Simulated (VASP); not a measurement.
Method: PBE GGA with D4 dispersion, VASP's PBE PAW potentials (set 64) (plane waves; VASP). For the first row: Numerical set-up: 520 eV cut-off, 10×10×10 Γ-centred mesh, first-order Methfessel-Paxton smearing of 0.10 eV, potentials In_d Sb.

| system | energy (eV/atom) |
|---|---|
| InSb (zinc blende) | -3.8163 |
| In (bct) | -2.9108 |
| Sb (a7) | -4.6411 |

The references are the elements' solids at the same level; no temperature or zero-point terms are added.  Spin-orbit coupling is left out.

Problem. What is the formation energy per atom of InSb?

Solution. The references average (1×(-2.9108) + 1×(-4.6411))/2 = -3.7759 eV, so the formation energy is -3.8163 − (-3.7759) = -0.040 eV/atom. Measured: -0.160 eV/atom at 298 K (as given by Yubo Zhang et al., npj Computational Materials (2018), doi:10.1038/s41524-018-0065-z).
